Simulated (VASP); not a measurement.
# BaFeO3 (Pm-3m) in VASP: a series of runs

The runs below take BaFeO3 through single point, with PBEsol.

Everything below comes from runs of VASP 6.6.1. Logs are shortened: lines on timing, memory, paths and dates and some standing lists are left out, and cuts for length are marked.

**1. The cell of the first run**

Symmetry: Pm-3m, No. 221, cubic system. The conventional cell has a = 3.923 Å, b = 3.923 Å, c = 3.923 Å, α = 90.00°, β = 90.00°, γ = 90.00°. Ba (site symmetry m-3m) has 12 O at 2.77 Å and 8 Fe at 3.40 Å within 3.7 Å. Fe (site symmetry m-3m) has 6 O at 1.96 Å within 2.6 Å. Within 2.6 Å of O (site symmetry 4/mmm) lie 2 Fe at 1.96 Å.

**2. Single point, PBEsol, collinear spin, ferromagnetic start (12.08 Å³/atom)**

File INCAR:

```
SYSTEM = BaFeO3
ALGO = Normal
EDIFF = 1E-6
ENCUT = 600
GGA = PS
GGA_COMPAT = .False.
ISIF = 2
ISMEAR = 0
ISPIN = 2
LASPH = .True.
LCHARG = .False.
LMAXMIX = 4
LORBIT = 11
LREAL = .False.
LWAVE = .False.
MAGMOM = 0 2.92 0.18 0.18 0.18
NBANDS = 34
NELM = 200
PREC = Accurate
SIGMA = 0.1
```

File KPOINTS:

```
k-points
0
Gamma
  10 10 10
  0 0 0
```

File POSCAR:

```
BaFeO3
1.0
    3.9231227649      0.0000000000      0.0000000000
    0.0000000000      3.9231227649      0.0000000000
    0.0000000000      0.0000000000      3.9231227649
Ba Fe O
1 1 3
Direct
    0.0000000000      0.0000000000      0.0000000000
    0.5000000000      0.5000000000      0.5000000000
    0.5000000000      0.5000000000      0.0000000000
    0.0000000000      0.5000000000      0.5000000000
    0.5000000000      0.0000000000      0.5000000000
```

Potentials or basis: VASP PAW PBE potentials, release 64 (Ba_sv, Fe_sv, O).

Launch:

```
> cat potpaw_PBE.64/Ba_sv/POTCAR potpaw_PBE.64/Fe_sv/POTCAR potpaw_PBE.64/O/POTCAR > POTCAR
> mpirun -np 1 vasp_std > vasp.out
```

OUTCAR:

```text
SYSTEM = BaFeO3
   EDIFF = 1E-6
   ENCUT = 600
   GGA = PS
   ISIF = 2
   ISMEAR = 0
   ISPIN = 2
   LASPH = .True.
   LORBIT = 11
   LREAL = .False.
   NELM = 200
   PREC = Accurate

 ion  position               nearest neighbor table
   1  0.000  0.000  0.000-   3 2.77   4 2.77   5 2.77   4 2.77   5 2.77   3 2.77   4 2.77   4 2.77
                             3 2.77   5 2.77   5 2.77   3 2.77   2 3.40   2 3.40   2 3.40   2 3.40
   2  0.500  0.500  0.500-   3 1.96   4 1.96   5 1.96   3 1.96   5 1.96   4 1.96   1 3.40   1 3.40
                             1 3.40   1 3.40   1 3.40   1 3.40   1 3.40   1 3.40
   3  0.500  0.500  0.000-   2 1.96   2 1.96   1 2.77   1 2.77   1 2.77   1 2.77
   4  0.000  0.500  0.500-   2 1.96   2 1.96   1 2.77   1 2.77   1 2.77   1 2.77
   5  0.500  0.000  0.500-   2 1.96   2 1.96   1 2.77   1 2.77   1 2.77   1 2.77

  LATTYP: Found a simple cubic cell.
 ALAT       =     3.9231227649

  Lattice vectors:

 A1 = (   3.9231227649,   0.0000000000,   0.0000000000)
 A2 = (   0.0000000000,   3.9231227649,   0.0000000000)
 A3 = (   0.0000000000,   0.0000000000,   3.9231227649)

Analysis of symmetry for initial positions (statically):
=====================================================================
 Subroutine PRICEL returns:
 Original cell was already a primitive cell.

 Routine SETGRP: Setting up the symmetry group for a
 simple cubic supercell.

 Subroutine GETGRP returns: Found 48 space group operations
 (whereof 48 operations were pure point group operations)
 out of a pool of 48 trial point group operations.

The static configuration has the point symmetry O_h .

Analysis of symmetry for dynamics (positions and initial velocities):
=====================================================================
 Subroutine PRICEL returns:
 Original cell was already a primitive cell.

 Routine SETGRP: Setting up the symmetry group for a
 simple cubic supercell.

 Subroutine GETGRP returns: Found 48 space group operations
 (whereof 48 operations were pure point group operations)
 out of a pool of 48 trial point group operations.

The dynamic configuration has the point symmetry O_h .

Analysis of structural, dynamic, and magnetic symmetry:
=====================================================================
 Subroutine PRICEL returns:
 Original cell was already a primitive cell.

 Routine SETGRP: Setting up the symmetry group for a
 simple cubic supercell.

 Subroutine GETGRP returns: Found 48 space group operations
 (whereof 48 operations were pure point group operations)
 out of a pool of 48 trial point group operations.

The overall configuration has the point symmetry O_h .

 Subroutine INISYM returns: Found 48 space group operations
 (whereof 48 operations are pure point group operations),
 and found     1 'primitive' translations

----------------------------------------------------------------------------------------

                                     Primitive cell

  volume of cell :      60.3804

  direct lattice vectors                    reciprocal lattice vectors
     3.923122765  0.000000000  0.000000000     0.254898982  0.000000000  0.000000000
     0.000000000  3.923122765  0.000000000     0.000000000  0.254898982  0.000000000
     0.000000000  0.000000000  3.923122765     0.000000000  0.000000000  0.254898982

  length of vectors
     3.923122765  3.923122765  3.923122765     0.254898982  0.254898982  0.254898982

  position of ions in fractional coordinates (direct lattice)
     0.000000000  0.000000000  0.000000000
     0.500000000  0.500000000  0.500000000
     0.500000000  0.500000000  0.000000000
     0.000000000  0.500000000  0.500000000
     0.500000000  0.000000000  0.500000000

  ion indices of the primitive-cell ions
   primitive index   ion index
                 1           1
                 2           2
                 3           3
                 4           4
                 5           5

----------------------------------------------------------------------------------------

 KPOINTS: k-points

Automatic generation of k-mesh.
 Grid dimensions read from file:
 generate k-points for:   10   10   10

 Generating k-lattice:

  Cartesian coordinates                     Fractional coordinates (reciprocal lattice)
     0.025489898  0.000000000  0.000000000     0.100000000  0.000000000  0.000000000
     0.000000000  0.025489898  0.000000000     0.000000000  0.100000000  0.000000000
     0.000000000  0.000000000  0.025489898     0.000000000  0.000000000  0.100000000

  Length of vectors
     0.025489898  0.025489898  0.025489898

  Shift w.r.t. Gamma in fractional coordinates (k-lattice)
     0.000000000  0.000000000  0.000000000

 Subroutine IBZKPT returns following result:
 ===========================================

 Found     56 irreducible k-points:

 Following reciprocal coordinates:
            Coordinates               Weight
  0.000000  0.000000  0.000000      1.000000
  0.100000  0.000000  0.000000      6.000000
  0.200000  0.000000  0.000000      6.000000
  0.300000  0.000000  0.000000      6.000000
  0.400000  0.000000  0.000000      6.000000
  0.500000  0.000000  0.000000      3.000000
[... 16 lines left out ...]
  0.200000  0.100000  0.100000     24.000000
  0.300000  0.100000  0.100000     24.000000
 [... further k-points ...]
   k-points           NKPTS =     56   k-points in BZ     NKDIM =     56   number of bands    NBANDS=     34
   number of dos      NEDOS =    301   number of ions     NIONS =      5
   total plane-waves  NPLWV =  32768
   dimension x,y,z NGX =    32 NGY =   32 NGZ =   32
   dimension x,y,z NGXF=    64 NGYF=   64 NGZF=   64
   ions per type =               1   1   3
   NGX,Y,Z   is equivalent  to a cutoff of  13.56, 13.56, 13.56 a.u.
   NGXF,Y,Z  is equivalent  to a cutoff of  27.12, 27.12, 27.12 a.u.
 SYSTEM =  BaFeO3
   PREC   = accura    normal or accurate (medium, high low for compatibility)
   ISTART =      0    job   : 0-new  1-cont  2-samecut
   ICHARG =      2    charge: 1-file 2-atom 10-const
   ISPIN  =      2    spin polarized calculation?
   LNONCOLLINEAR =      F non collinear calculations
   LSORBIT =      F    spin-orbit coupling
   LASPH  =      T    aspherical Exc in radial PAW
   ENCUT  =  600.0 eV  44.10 Ry    6.64 a.u.   7.84  7.84  7.84*2*pi/ulx,y,z
   NELM   =    200;   NELMIN=  2; NELMDL= -5     # of ELM steps
   EDIFF  = 0.1E-05   stopping-criterion for ELM
   LREAL  =      F    real-space projection
[... 7 lines left out ...]
   TEBEG  =    0.0;   TEEND  =   0.0 temperature during run
   PSTRESS=    0.0 pullay stress
   NELECT =      44.0000    total number of electrons
   NUPDOWN=      -1.0000    fix difference up-down
   EMIN   =  10.00;   EMAX   =-10.00  energy-range for DOS
   EFERMI =   0.00;   METHOD = LEGACY
   ISMEAR =     0;   SIGMA  =   0.10  broadening in eV -4-tet -1-fermi 0-gaus
   EFERMI_NEDOS =   21; number of points for ismear=-14 and -15
   IALGO  =     38    algorithm
   IMIX   =      4    mixing-type and parameters
     AMIX     =   0.40;   BMIX     =  1.00
     AMIX_MAG =   1.60;   BMIX_MAG =  1.00
  volume/ion in A,a.u.               =      12.08        81.49
  Fermi-wavevector in a.u.,A,eV,Ry     =   1.473196  2.783937 29.528807  2.170306
  Thomas-Fermi vector in A             =   2.588118
   LORBIT       =     11    0 simple, 1 ext, 2 COOP (PROOUT), +10 PAW based schemes
   GGA     = PS    functional components
   LHFCALC =     F    Hartree Fock is set to
   AEXX    =    0.0000 exact exchange contribution
   IVDW    =     0    specifies the selected vdW correction
   LEPSILON=     F    determine dielectric tensor
   LRPA    =     F    only Hartree local field effects (RPA)
 spin polarized calculation
 Gauss-broadening in eV      SIGMA  =   0.10
  energy-cutoff  :      600.00
  volume of cell :       60.38
 maximum number of plane-waves:      2040
 NGX is ok and might be reduce to    32
   NGX = 15   NGY = 15   NGZ = 15

 number of electron      43.9999953 magnetization       3.5037117

 Free energy of the ion-electron system (eV)
  ---------------------------------------------------
  ext. energy  EPLUGINS =         0.00000000
  ---------------------------------------------------
  free energy    TOTEN  =       -36.72358999 eV

  energy without entropy =      -36.72030987  energy(sigma->0) =      -36.72194993

 E-fermi :   4.5643     XC(G=0): -11.8458

 val. band max:        4.5089817498   @ k =   0.1000   0.1000   0.1000
 cond. band min:       4.6027135612   @ k =   0.5000   0.2000   0.2000
 fundamental gap:      0.0937318114
 Fermi energy:         4.5643373318

 spin component 1

 k-point     1 :       0.0000    0.0000    0.0000
  band No.  band energies     occupation
      1     -85.1862      1.00000
      2     -51.2892      1.00000
      3     -51.2892      1.00000
      4     -51.2892      1.00000
      5     -20.5137      1.00000
      6     -13.4932      1.00000
[... 877 lines left out ...]
     33      19.5810      0.00000
     34      19.9134      0.00000

 [... further k-points ...]

 spin component 2

 k-point     1 :       0.0000    0.0000    0.0000
  band No.  band energies     occupation
      1     -81.7897      1.00000
      2     -47.9815      1.00000
      3     -47.9815      1.00000
      4     -47.9815      1.00000
      5     -20.4898      1.00000
      6     -13.2141      1.00000
[... 877 lines left out ...]
     33      19.9459      0.00000
     34      20.3383      0.00000

 [... further k-points ...]

------------------------ aborting loop because EDIFF is reached ----------------------------------------

  FORCE on cell =-STRESS in cart. coord.  units (eV):
  Direction    XX          YY          ZZ          XY          YZ          ZX
  --------------------------------------------------------------------------------------
  -------------------------------------------------------------------------------------
  Total       -1.3058961     -1.3058961     -1.3058961     -0.0000000      0.0000000      0.0000000
  in kB      -34.6516168    -34.6516168    -34.6516168     -0.0000000      0.0000000      0.0000000
  external PRESSURE =     -34.6516168 kB  Pullay stress =       0.0000000 kB

 VOLUME and BASIS-vectors are now :
 -----------------------------------------------------------------------------
  energy-cutoff  :      600.00
  volume of cell :       60.38
      direct lattice vectors                 reciprocal lattice vectors
     3.923122765  0.000000000  0.000000000     0.254898982  0.000000000  0.000000000
     0.000000000  3.923122765  0.000000000     0.000000000  0.254898982  0.000000000
     0.000000000  0.000000000  3.923122765     0.000000000  0.000000000  0.254898982

 POSITION                                       TOTAL-FORCE (eV/Angst)
 -----------------------------------------------------------------------------------
      0.00000      0.00000      0.00000         0.000000      0.000000      0.000000
      1.96156      1.96156      1.96156         0.000000      0.000000      0.000000
      1.96156      1.96156      0.00000         0.000000      0.000000      0.000000
      0.00000      1.96156      1.96156         0.000000      0.000000      0.000000
      1.96156      0.00000      1.96156         0.000000      0.000000      0.000000
 -----------------------------------------------------------------------------------
    total drift:                                0.000000     -0.000000     -0.000000

  FREE ENERGIE OF THE ION-ELECTRON SYSTEM (eV)
  ---------------------------------------------------
  free  energy   TOTEN  =       -36.7235899867 eV

  energy  without entropy=      -36.7203098672  energy(sigma->0) =      -36.72194993

 total charge

# of ion       s       p       d       tot
------------------------------------------
    1        2.006   5.638   0.364   8.008
    2        2.146   6.044   5.289  13.479
    3        1.560   3.391   0.000   4.950
    4        1.560   3.391   0.000   4.950
    5        1.560   3.391   0.000   4.950
--------------------------------------------------
tot          8.831  21.855   5.653  36.338

 magnetization (x)

# of ion       s       p       d       tot
------------------------------------------
    1        0.002   0.012   0.008   0.021
    2        0.012   0.008   2.773   2.794
    3        0.010   0.142   0.000   0.152
    4        0.010   0.142   0.000   0.152
    5        0.010   0.142   0.000   0.152
--------------------------------------------------
tot          0.043   0.448   2.781   3.272
```

Run time: 9.5 min. Hardware: 1 thread of AMD EPYC 7R43 (Zen 3), shared host; peak memory 0.32 GiB.

Results:

```
Free energy                                           : -36.7236 eV
Pressure                                              : -3.5 GPa
Net moment                                            : 3.50 μB per cell
Site moments                                          : Ba +0.02; Fe +2.79; O +0.15 μB
Valence electrons inside the program's atomic spheres : Ba 8.01; Fe 13.48; O 4.95
```

Caveat: the cell stands under tension; the PAW data sets were made with another functional, which shifts forces and pressure a little; spin-orbit coupling is left out, which moves the levels of the heavy elements; a cell with one magnetic atom can't hold antiferromagnetic order, which such compounds often take; semilocal functionals often make such compounds metallic where correlation or magnetic order opens a gap, which also shifts bond lengths.

(Continued in part 2 of 2.)
